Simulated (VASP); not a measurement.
# AlInSb2 (P-4m2) in VASP: further runs

AlInSb2 is run at these levels: r2SCAN; tasks: single point.

Everything below comes from runs of VASP 6.6.1. Logs are shortened: lines on timing, memory, paths and dates and some standing lists are left out, and cuts for length are marked.

### 1 The cell of the first run

Symmetry: P-4m2, No. 115, tetragonal system. The conventional cell has a = 4.506 Å, b = 4.506 Å, c = 6.539 Å, α = 90.00°, β = 90.00°, γ = 90.00°. Al (site symmetry -4m2) has 4 Sb at 2.72 Å within 3.6 Å. In (site symmetry -4m2) has 4 Sb at 2.85 Å within 3.8 Å. Within 3.6 Å of Sb (site symmetry 2mm) lie 2 Al at 2.72 Å and 2 In at 2.85 Å.

### 2 Single point, r2SCAN (strain +0.000 along x and y, +0.030 along z)

POSCAR

```
AlInSb2
1.0
    4.5061655400      0.0000000000      0.0000000000
    0.0000000000      4.5061655400      0.0000000000
    0.0000000000      0.0000000000      6.5392876797
Al In Sb
1 1 2
Direct
    0.0000000000      0.0000000000      0.0000000000
    0.5000000000      0.5000000000      0.5000000000
    0.0000000000      0.5000000000      0.2333653700
    0.5000000000      0.0000000000      0.7666346300
```

INCAR.step1

```
SYSTEM = AlInSb2
  ALGO = Normal
  EDIFF = 1E-4
  ENCUT = 520
  GGA = PE
  ISMEAR = 0
  LASPH = .TRUE.
  LCHARG = .FALSE.
  LREAL = .FALSE.
  LWAVE = .TRUE.
  NBANDS = 21
  NELM = 60
  PREC = Accurate
  SIGMA = 0.05
```

INCAR.step2

```
SYSTEM = AlInSb2
  ALGO = Normal
  EDIFF = 1E-6
  ENCUT = 520
  ISIF = 2
  ISMEAR = 0
  ISTART = 1
  LASPH = .TRUE.
  LCHARG = .FALSE.
  LMIXTAU = .TRUE.
  LREAL = .FALSE.
  LWAVE = .FALSE.
  METAGGA = R2SCAN
  NBANDS = 21
  NELM = 60
  PREC = Accurate
  SIGMA = 0.05
```

KPOINTS

```
k-points
0
G
  6 6 4
  0 0 0
```

Potentials or basis: VASP PAW PBE potentials, release 64 (Al, In_d, Sb).

The run is started by

```console
cat potpaw_PBE.64/Al/POTCAR potpaw_PBE.64/In_d/POTCAR potpaw_PBE.64/Sb/POTCAR > POTCAR
cp INCAR.step1 INCAR
mpirun -np 1 vasp_std > vasp.out
cp INCAR.step2 INCAR
mpirun -np 1 vasp_std > vasp.out
```

OUTCAR:

```text
SYSTEM = AlInSb2
   EDIFF = 1E-6
   ENCUT = 520
   ISIF = 2
   ISMEAR = 0
   ISTART = 1
   LASPH = .TRUE.
   LREAL = .FALSE.
   METAGGA = R2SCAN
   NELM = 60
   PREC = Accurate

 ion  position               nearest neighbor table
   1  0.000  0.000  0.000-   3 2.72   4 2.72   3 2.72   4 2.72
   2  0.500  0.500  0.500-   3 2.85   4 2.85   4 2.85   3 2.85
   3  0.000  0.500  0.233-   1 2.72   1 2.72   2 2.85   2 2.85
   4  0.500  0.000  0.767-   1 2.72   1 2.72   2 2.85   2 2.85

  LATTYP: Found a simple tetragonal cell.
 ALAT       =     4.5061655400
 C/A-ratio  =     1.4511867400

  Lattice vectors:

 A1 = (   4.5061655400,   0.0000000000,   0.0000000000)
 A2 = (   0.0000000000,   4.5061655400,   0.0000000000)
 A3 = (   0.0000000000,   0.0000000000,   6.5392876797)

Analysis of symmetry for initial positions (statically):
=====================================================================
 Subroutine PRICEL returns:
 Original cell was already a primitive cell.

 Routine SETGRP: Setting up the symmetry group for a
 simple tetragonal supercell.

 Subroutine GETGRP returns: Found  8 space group operations
 (whereof  8 operations were pure point group operations)
 out of a pool of 16 trial point group operations.

The static configuration has the point symmetry D_2d.

Analysis of symmetry for dynamics (positions and initial velocities):
=====================================================================
 Subroutine PRICEL returns:
 Original cell was already a primitive cell.

 Routine SETGRP: Setting up the symmetry group for a
 simple tetragonal supercell.

 Subroutine GETGRP returns: Found  8 space group operations
 (whereof  8 operations were pure point group operations)
 out of a pool of 16 trial point group operations.

The dynamic configuration has the point symmetry D_2d.

 Subroutine INISYM returns: Found  8 space group operations
 (whereof  8 operations are pure point group operations),
 and found     1 'primitive' translations

----------------------------------------------------------------------------------------

                                     Primitive cell

  volume of cell :     132.7837

  direct lattice vectors                    reciprocal lattice vectors
     4.506165540  0.000000000  0.000000000     0.221918168  0.000000000  0.000000000
     0.000000000  4.506165540  0.000000000     0.000000000  0.221918168  0.000000000
     0.000000000  0.000000000  6.539287680     0.000000000  0.000000000  0.152921855

  length of vectors
     4.506165540  4.506165540  6.539287680     0.221918168  0.221918168  0.152921855

[... 81 lines left out ...]
   LASPH  =      T    aspherical Exc in radial PAW
   ENCUT  =  520.0 eV  38.22 Ry    6.18 a.u.   8.38  8.38 12.16*2*pi/ulx,y,z
   NELM   =     60;   NELMIN=  2; NELMDL=  0     # of ELM steps
   EDIFF  = 0.1E-05   stopping-criterion for ELM
   LREAL  =      F    real-space projection
   EDIFFG = 0.1E-04   stopping-criterion for IOM
   NSW    =      0    number of steps for IOM
   IBRION =     -1    ionic relax: 0-MD 1-quasi-New 2-CG
   NFREE  =      0    steps in history (QN), initial steepest desc. (CG)
   ISIF   =      2    stress and relaxation
   ISYM   =      2    0-nonsym 1-usesym 2-fastsym
   POTIM  = 0.5000    time-step for ionic-motion
   TEBEG  =    0.0;   TEEND  =   0.0 temperature during run
   PSTRESS=    0.0 pullay stress
   NELECT =      26.0000    total number of electrons
   NUPDOWN=      -1.0000    fix difference up-down
   EMIN   =  10.00;   EMAX   =-10.00  energy-range for DOS
   EFERMI =   0.00;   METHOD = LEGACY
   ISMEAR =     0;   SIGMA  =   0.05  broadening in eV -4-tet -1-fermi 0-gaus
   EFERMI_NEDOS =   21; number of points for ismear=-14 and -15
   IALGO  =     38    algorithm
   IMIX   =      4    mixing-type and parameters
     AMIX     =   0.40;   BMIX     =  1.00
     AMIX_MAG =   1.60;   BMIX_MAG =  1.00
  volume/ion in A,a.u.               =      33.20       224.02
  Fermi-wavevector in a.u.,A,eV,Ry     =   0.950644  1.796456 12.295900  0.903723
  Thomas-Fermi vector in A             =   2.079040
   LORBIT       =      0    0 simple, 1 ext, 2 COOP (PROOUT), +10 PAW based schemes
   METAGGA = R2SCAN    functional components
   LHFCALC =     F    Hartree Fock is set to
   AEXX    =    0.0000 exact exchange contribution
   IVDW    =     0    specifies the selected vdW correction
   LEPSILON=     F    determine dielectric tensor
   LRPA    =     F    only Hartree local field effects (RPA)
 non-spin polarized calculation
 Gauss-broadening in eV      SIGMA  =   0.05
  energy-cutoff  :      520.00
  volume of cell :      132.78
 maximum number of plane-waves:      3604
 NGX is ok and might be reduce to    36
   NGX = 17   NGY = 17   NGZ = 25

 number of electron      26.0000008 magnetization

 Free energy of the ion-electron system (eV)
  ---------------------------------------------------
  ext. energy  EPLUGINS =         0.00000000
  ---------------------------------------------------
  free energy    TOTEN  =       -81.64558042 eV

  energy without entropy =      -81.64558042  energy(sigma->0) =      -81.64558042

 E-fermi :   4.6144     XC(G=0):  -8.9459

 val. band max:        4.3354882119   @ k =   0.0000   0.0000   0.0000
 cond. band min:       5.0056992626   @ k =   0.0000   0.0000   0.0000
 fundamental gap:      0.6702110507
 Fermi energy:         4.6143568331

 k-point     1 :       0.0000    0.0000    0.0000
  band No.  band energies     occupation
      1     -10.6432      2.00000
      2     -10.5792      2.00000
      3     -10.5792      2.00000
      4     -10.5178      2.00000
      5     -10.5166      2.00000
      6      -6.5430      2.00000
[... 565 lines left out ...]
     20      10.8313      0.00000
     21      11.1741      0.00000

 [... further k-points ...]
[... 5 lines left out ...]
  --------------------------------------------------------------------------------------
  -------------------------------------------------------------------------------------
  Total       -0.8849522     -0.8849522     -1.7203700      0.0000000      0.0000000      0.0000000
  in kB      -10.6778961    -10.6778961    -20.7581054      0.0000000      0.0000000      0.0000000
  external PRESSURE =     -14.0379659 kB  Pullay stress =       0.0000000 kB

 VOLUME and BASIS-vectors are now :
 -----------------------------------------------------------------------------
  energy-cutoff  :      520.00
  volume of cell :      132.78
      direct lattice vectors                 reciprocal lattice vectors
     4.506165540  0.000000000  0.000000000     0.221918168  0.000000000  0.000000000
     0.000000000  4.506165540  0.000000000     0.000000000  0.221918168  0.000000000
     0.000000000  0.000000000  6.539287680     0.000000000  0.000000000  0.152921855

 POSITION                                       TOTAL-FORCE (eV/Angst)
 -----------------------------------------------------------------------------------
      0.00000      0.00000      0.00000         0.000000      0.000000      0.000000
      2.25308      2.25308      3.26964         0.000000      0.000000      0.000000
      0.00000      2.25308      1.52604        -0.000000     -0.000000      0.020926
      2.25308      0.00000      5.01324         0.000000      0.000000     -0.020926
 -----------------------------------------------------------------------------------
    total drift:                                0.000000      0.000000      0.000000

  FREE ENERGIE OF THE ION-ELECTRON SYSTEM (eV)
  ---------------------------------------------------
  free  energy   TOTEN  =       -81.6455804153 eV

  energy  without entropy=      -81.6455804153  energy(sigma->0) =      -81.64558042
```

OSZICAR.step1:

```text
N       E                     dE             d eps       ncg     rms          rms(c)
DAV:   1     0.163578505954E+03    0.16358E+03   -0.10238E+04  1260   0.109E+03
DAV:   2    -0.109366594598E+01   -0.16467E+03   -0.15911E+03  1341   0.261E+02
DAV:   3    -0.148122780658E+02   -0.13719E+02   -0.13531E+02  1586   0.817E+01
DAV:   4    -0.152728892793E+02   -0.46061E+00   -0.45999E+00  1517   0.170E+01
DAV:   5    -0.152953481303E+02   -0.22459E-01   -0.22457E-01  1859   0.361E+00    0.511E+00
DAV:   6    -0.151316113289E+02    0.16374E+00   -0.26442E-01  1883   0.577E+00    0.304E+00
DAV:   7    -0.151048051982E+02    0.26806E-01   -0.16623E-01  1654   0.272E+00    0.709E-01
DAV:   8    -0.151055099332E+02   -0.70473E-03   -0.16654E-02  1608   0.130E+00    0.447E-01
DAV:   9    -0.151066083813E+02   -0.10984E-02   -0.21409E-03  1433   0.299E-01    0.119E-01
DAV:  10    -0.151068971146E+02   -0.28873E-03   -0.23804E-04  1396   0.869E-02    0.482E-02
DAV:  11    -0.151069734543E+02   -0.76340E-04   -0.70774E-05  1170   0.562E-02
   1 F= -.15106973E+02 E0= -.15106970E+02  d E =-.644955E-05
```

It took 2.2 min on 1 thread of Intel Xeon Platinum 8488C (Sapphire Rapids), shared host; peak memory 0.31 GiB.

What came out:

```
Free energy            : -81.6456 eV
Pressure               : -1.4 GPa
Largest force          : 0.021 eV/Å
Band gap on the k mesh : 0.67 eV, direct
```

Forces in eV/Å, atoms in the order of the input:
```
Al   0.000  0.000  0.000
In   0.000  0.000  0.000
Sb   0.000  0.000  0.021
Sb   0.000  0.000 -0.021
```

Levels at points of the mesh, in eV from the valence-band top:
```tsv
k point	band 9	band 10	band 11	band 12	band 13	band 14	band 15	band 16	band 17	band 18
(0.00, 0.00, 0.00)	-2.21	-2.21	-0.27	0.00	0.00	0.67	1.69	1.70	3.20	3.20
(0.50, 0.00, 0.00)	-4.69	-2.94	-2.69	-1.26	-0.72	2.27	2.80	4.61	4.61	4.72
(0.50, 0.50, 0.00)	-5.66	-2.42	-2.27	-2.27	-2.15	1.02	1.50	1.50	1.99	8.41
(0.00, 0.00, 0.50)	-3.30	-1.66	-1.66	-1.10	-1.10	1.74	2.02	2.94	3.15	5.48
(0.50, 0.00, 0.50)	-5.39	-1.24	-1.12	-1.06	-0.64	0.83	1.21	3.60	3.98	4.08
(0.50, 0.50, 0.50)	-5.55	-3.00	-2.87	-2.69	-2.69	3.68	4.08	4.08	4.11	4.43
```

Caveat: the cell differs from its parent crystal (strain +0.000 along x and y, +0.030 along z); the PAW data sets were made with another functional, which shifts forces and pressure a little; spin-orbit coupling is left out, which moves the levels of the heavy elements. A k mesh can miss the band edges.

### 3 Single point, r2SCAN (strain +0.030 along x and y, -0.030 along z)

POSCAR

```
AlInSb2
1.0
    4.6413505062      0.0000000000      0.0000000000
    0.0000000000      4.6413505062      0.0000000000
    0.0000000000      0.0000000000      6.1583583003
Al In Sb
1 1 2
Direct
    0.0000000000      0.0000000000      0.0000000000
    0.5000000000      0.5000000000      0.5000000000
    0.0000000000      0.5000000000      0.2333653700
    0.5000000000      0.0000000000      0.7666346300
```

INCAR.step1

```
PREC = Accurate
ENCUT = 520
ISMEAR = 0
SIGMA = 0.05
LREAL = False
LASPH = True
NELM = 80
NBANDS = 21
GGA = PE
ALGO = Normal
EDIFF = 1E-4
LWAVE = True
LCHARG = False
```

INCAR.step2

```
PREC = Accurate
ENCUT = 520
EDIFF = 1E-6
ISMEAR = 0
SIGMA = 0.05
LREAL = False
LASPH = True
NELM = 80
ALGO = Normal
ISIF = 2
LWAVE = False
LCHARG = False
METAGGA = R2SCAN
LMIXTAU = True
NBANDS = 21
ISTART = 1
```

KPOINTS

```
Automatic mesh
0
Gamma
  6 6 4
```

Potentials or basis: VASP PAW PBE potentials, release 64 (Al, In_d, Sb).

The run is started by

```console
cat potpaw_PBE.64/Al/POTCAR potpaw_PBE.64/In_d/POTCAR potpaw_PBE.64/Sb/POTCAR > POTCAR
cp INCAR.step1 INCAR
mpirun -np 1 vasp_std > vasp.out
cp INCAR.step2 INCAR
mpirun -np 1 vasp_std > vasp.out
```

Run time: 2 min. Hardware: 1 thread of Intel Xeon Platinum 8488C (Sapphire Rapids), shared host; peak memory 0.3 GiB.

It converged, with:

```yaml
Free_energy: -81.6151 eV
Pressure: -1.4 GPa
Largest_force: 0.042 eV/Å
Band_gap_on_the_k_mesh: 0.70 eV, direct
```

Forces in eV/Å, atoms in the order of the input:
```
Al   0.000  0.000  0.000
In   0.000  0.000  0.000
Sb   0.000  0.000 -0.042
Sb   0.000  0.000  0.042
```

Stress tensor (GPa, compression positive):
```
-2.13  0.00  0.00
 0.00 -2.13  0.00
 0.00  0.00 -0.03
```

Levels at points of the mesh, in eV from the valence-band top:
```tsv
k point	band 10	band 11	band 12	band 13	band 14	band 15	band 16	band 17
(0.00, 0.00, 0.00)	-2.48	-0.10	-0.10	0.00	0.70	1.28	1.53	3.21
(0.50, 0.00, 0.00)	-2.64	-2.42	-1.52	-1.02	1.95	2.54	4.66	4.78
(0.50, 0.50, 0.00)	-2.18	-2.08	-2.08	-1.92	1.33	1.70	1.70	2.24
(0.00, 0.00, 0.50)	-1.85	-1.85	-1.31	-1.31	1.43	1.64	3.01	3.27
(0.50, 0.00, 0.50)	-1.48	-0.90	-0.82	-0.69	0.92	1.12	3.78	3.91
(0.50, 0.50, 0.50)	-2.97	-2.79	-2.66	-2.66	4.31	4.62	4.62	4.72
```

Caveat: the cell differs from its parent crystal (strain +0.030 along x and y, -0.030 along z); the PAW data sets were made with another functional, which shifts forces and pressure a little; spin-orbit coupling is left out, which moves the levels of the heavy elements. A k mesh can miss the band edges.

### 4 Single point, r2SCAN (strain +0.015 along x and y, +0.000 along z)

POSCAR

```
AlInSb2
1.0
    4.5737580231      0.0000000000      0.0000000000
    0.0000000000      4.5737580231      0.0000000000
    0.0000000000      0.0000000000      6.3488229900
Al In Sb
1 1 2
Direct
    0.0000000000      0.0000000000      0.0000000000
    0.5000000000      0.5000000000      0.5000000000
    0.0000000000      0.5000000000      0.2333653700
    0.5000000000      0.0000000000      0.7666346300
```

INCAR.step1: that of step 3 with these lines changed.

```diff
@@ -6,3 +6,3 @@
 LASPH = True
-NELM = 80
+NELM = 60
 NBANDS = 21
```

INCAR.step2: that of step 3 with these lines changed.

```diff
@@ -7,3 +7,3 @@
 LASPH = True
-NELM = 80
+NELM = 60
 ALGO = Normal
```

KPOINTS is that of step 3.

Potentials or basis: VASP PAW PBE potentials, release 64 (Al, In_d, Sb).

The run is started by

```console
cat potpaw_PBE.64/Al/POTCAR potpaw_PBE.64/In_d/POTCAR potpaw_PBE.64/Sb/POTCAR > POTCAR
cp INCAR.step1 INCAR
mpirun -np 1 vasp_std > vasp.out
cp INCAR.step2 INCAR
mpirun -np 1 vasp_std > vasp.out
```

OUTCAR:

```text
PREC = Accurate
   ENCUT = 520
   EDIFF = 1E-6
   ISMEAR = 0
   LREAL = False
   LASPH = True
   NELM = 60
   ISIF = 2
   METAGGA = R2SCAN
   ISTART = 1

 ion  position               nearest neighbor table
   1  0.000  0.000  0.000-   3 2.72   4 2.72   3 2.72   4 2.72
   2  0.500  0.500  0.500-   3 2.85   4 2.85   4 2.85   3 2.85
   3  0.000  0.500  0.233-   1 2.72   1 2.72   2 2.85   2 2.85
   4  0.500  0.000  0.767-   1 2.72   1 2.72   2 2.85   2 2.85

  LATTYP: Found a simple tetragonal cell.
 ALAT       =     4.5737580231
[... 767 lines left out ...]
     20      10.8216      0.00000
     21      11.1710      0.00000

 [... further k-points ...]
[... 5 lines left out ...]
  --------------------------------------------------------------------------------------
  -------------------------------------------------------------------------------------
  Total       -1.3629761     -1.3629761     -0.8075253      0.0000000      0.0000000      0.0000000
  in kB      -16.4421743    -16.4421743     -9.7415286      0.0000000      0.0000000      0.0000000
  external PRESSURE =     -14.2086257 kB  Pullay stress =       0.0000000 kB

 VOLUME and BASIS-vectors are now :
 -----------------------------------------------------------------------------
  energy-cutoff  :      520.00
  volume of cell :      132.81
      direct lattice vectors                 reciprocal lattice vectors
     4.573758023  0.000000000  0.000000000     0.218638589  0.000000000  0.000000000
     0.000000000  4.573758023  0.000000000     0.000000000  0.218638589  0.000000000
     0.000000000  0.000000000  6.348822990     0.000000000  0.000000000  0.157509510

 POSITION                                       TOTAL-FORCE (eV/Angst)
 -----------------------------------------------------------------------------------
      0.00000      0.00000      0.00000         0.000000      0.000000      0.000000
      2.28688      2.28688      3.17441        -0.000000      0.000000      0.000000
      0.00000      2.28688      1.48160         0.000000      0.000000     -0.006597
      2.28688      0.00000      4.86723         0.000000      0.000000      0.006597
 -----------------------------------------------------------------------------------
    total drift:                                0.000000      0.000000      0.000000

  FREE ENERGIE OF THE ION-ELECTRON SYSTEM (eV)
  ---------------------------------------------------
  free  energy   TOTEN  =       -81.6489225948 eV

  energy  without entropy=      -81.6489225948  energy(sigma->0) =      -81.64892259
```

OUTCAR.step1:

```text
PREC = Accurate
   ENCUT = 520
   ISMEAR = 0
   LREAL = False
   LASPH = True
[... 805 lines left out ...]
      0.00000      0.00000      0.00000         0.000000      0.000000      0.000000
      2.28688      2.28688      3.17441         0.000000     -0.000000      0.000000
      0.00000      2.28688      1.48160         0.000000     -0.000000     -0.052093
      2.28688      0.00000      4.86723         0.000000     -0.000000      0.052093
 -----------------------------------------------------------------------------------
    total drift:                                0.000000      0.000000      0.000000

  FREE ENERGIE OF THE ION-ELECTRON SYSTEM (eV)
  ---------------------------------------------------
  free  energy   TOTEN  =       -15.1105893725 eV

  energy  without entropy=      -15.1105891979  energy(sigma->0) =      -15.11058929
```

Wall time 2.2 min (1 thread of Intel Xeon Platinum 8488C (Sapphire Rapids), shared host); peak memory 0.3 GiB.

Results:

* Free energy: -81.6489 eV
* Pressure: -1.4 GPa
* Largest force: 0.007 eV/Å
* Band gap on the k mesh: 0.75 eV, direct

Forces on the atoms (eV/Å):
```
Al   0.000  0.000  0.000
In   0.000  0.000  0.000
Sb   0.000  0.000 -0.007
Sb   0.000  0.000  0.007
```

Levels at points of the mesh, in eV from the valence-band top:
```
           k point  band 10  band 11  band 12  band 13  band 14  band 15  band 16  band 17
(0.00, 0.00, 0.00)    -2.29    -0.07     0.00     0.00     0.75     1.53     1.66     3.31
(0.50, 0.00, 0.00)    -2.74    -2.51    -1.34    -0.82     2.16     2.73     4.68     4.77
(0.50, 0.50, 0.00)    -2.25    -2.12    -2.12    -1.99     1.22     1.65     1.65     2.17
(0.00, 0.00, 0.50)    -1.70    -1.70    -1.16    -1.16     1.64     1.88     3.01     3.25
(0.50, 0.00, 0.50)    -1.31    -0.91    -0.82    -0.72     0.95     1.24     3.84     3.93
(0.50, 0.50, 0.50)    -2.93    -2.77    -2.62    -2.62     4.05     4.39     4.39     4.47
```

Caveat: the cell differs from its parent crystal (strain +0.015 along x and y, +0.000 along z); the PAW data sets were made with another functional, which shifts forces and pressure a little; spin-orbit coupling is left out, which moves the levels of the heavy elements.

(Part 1 of 2 ends here.)
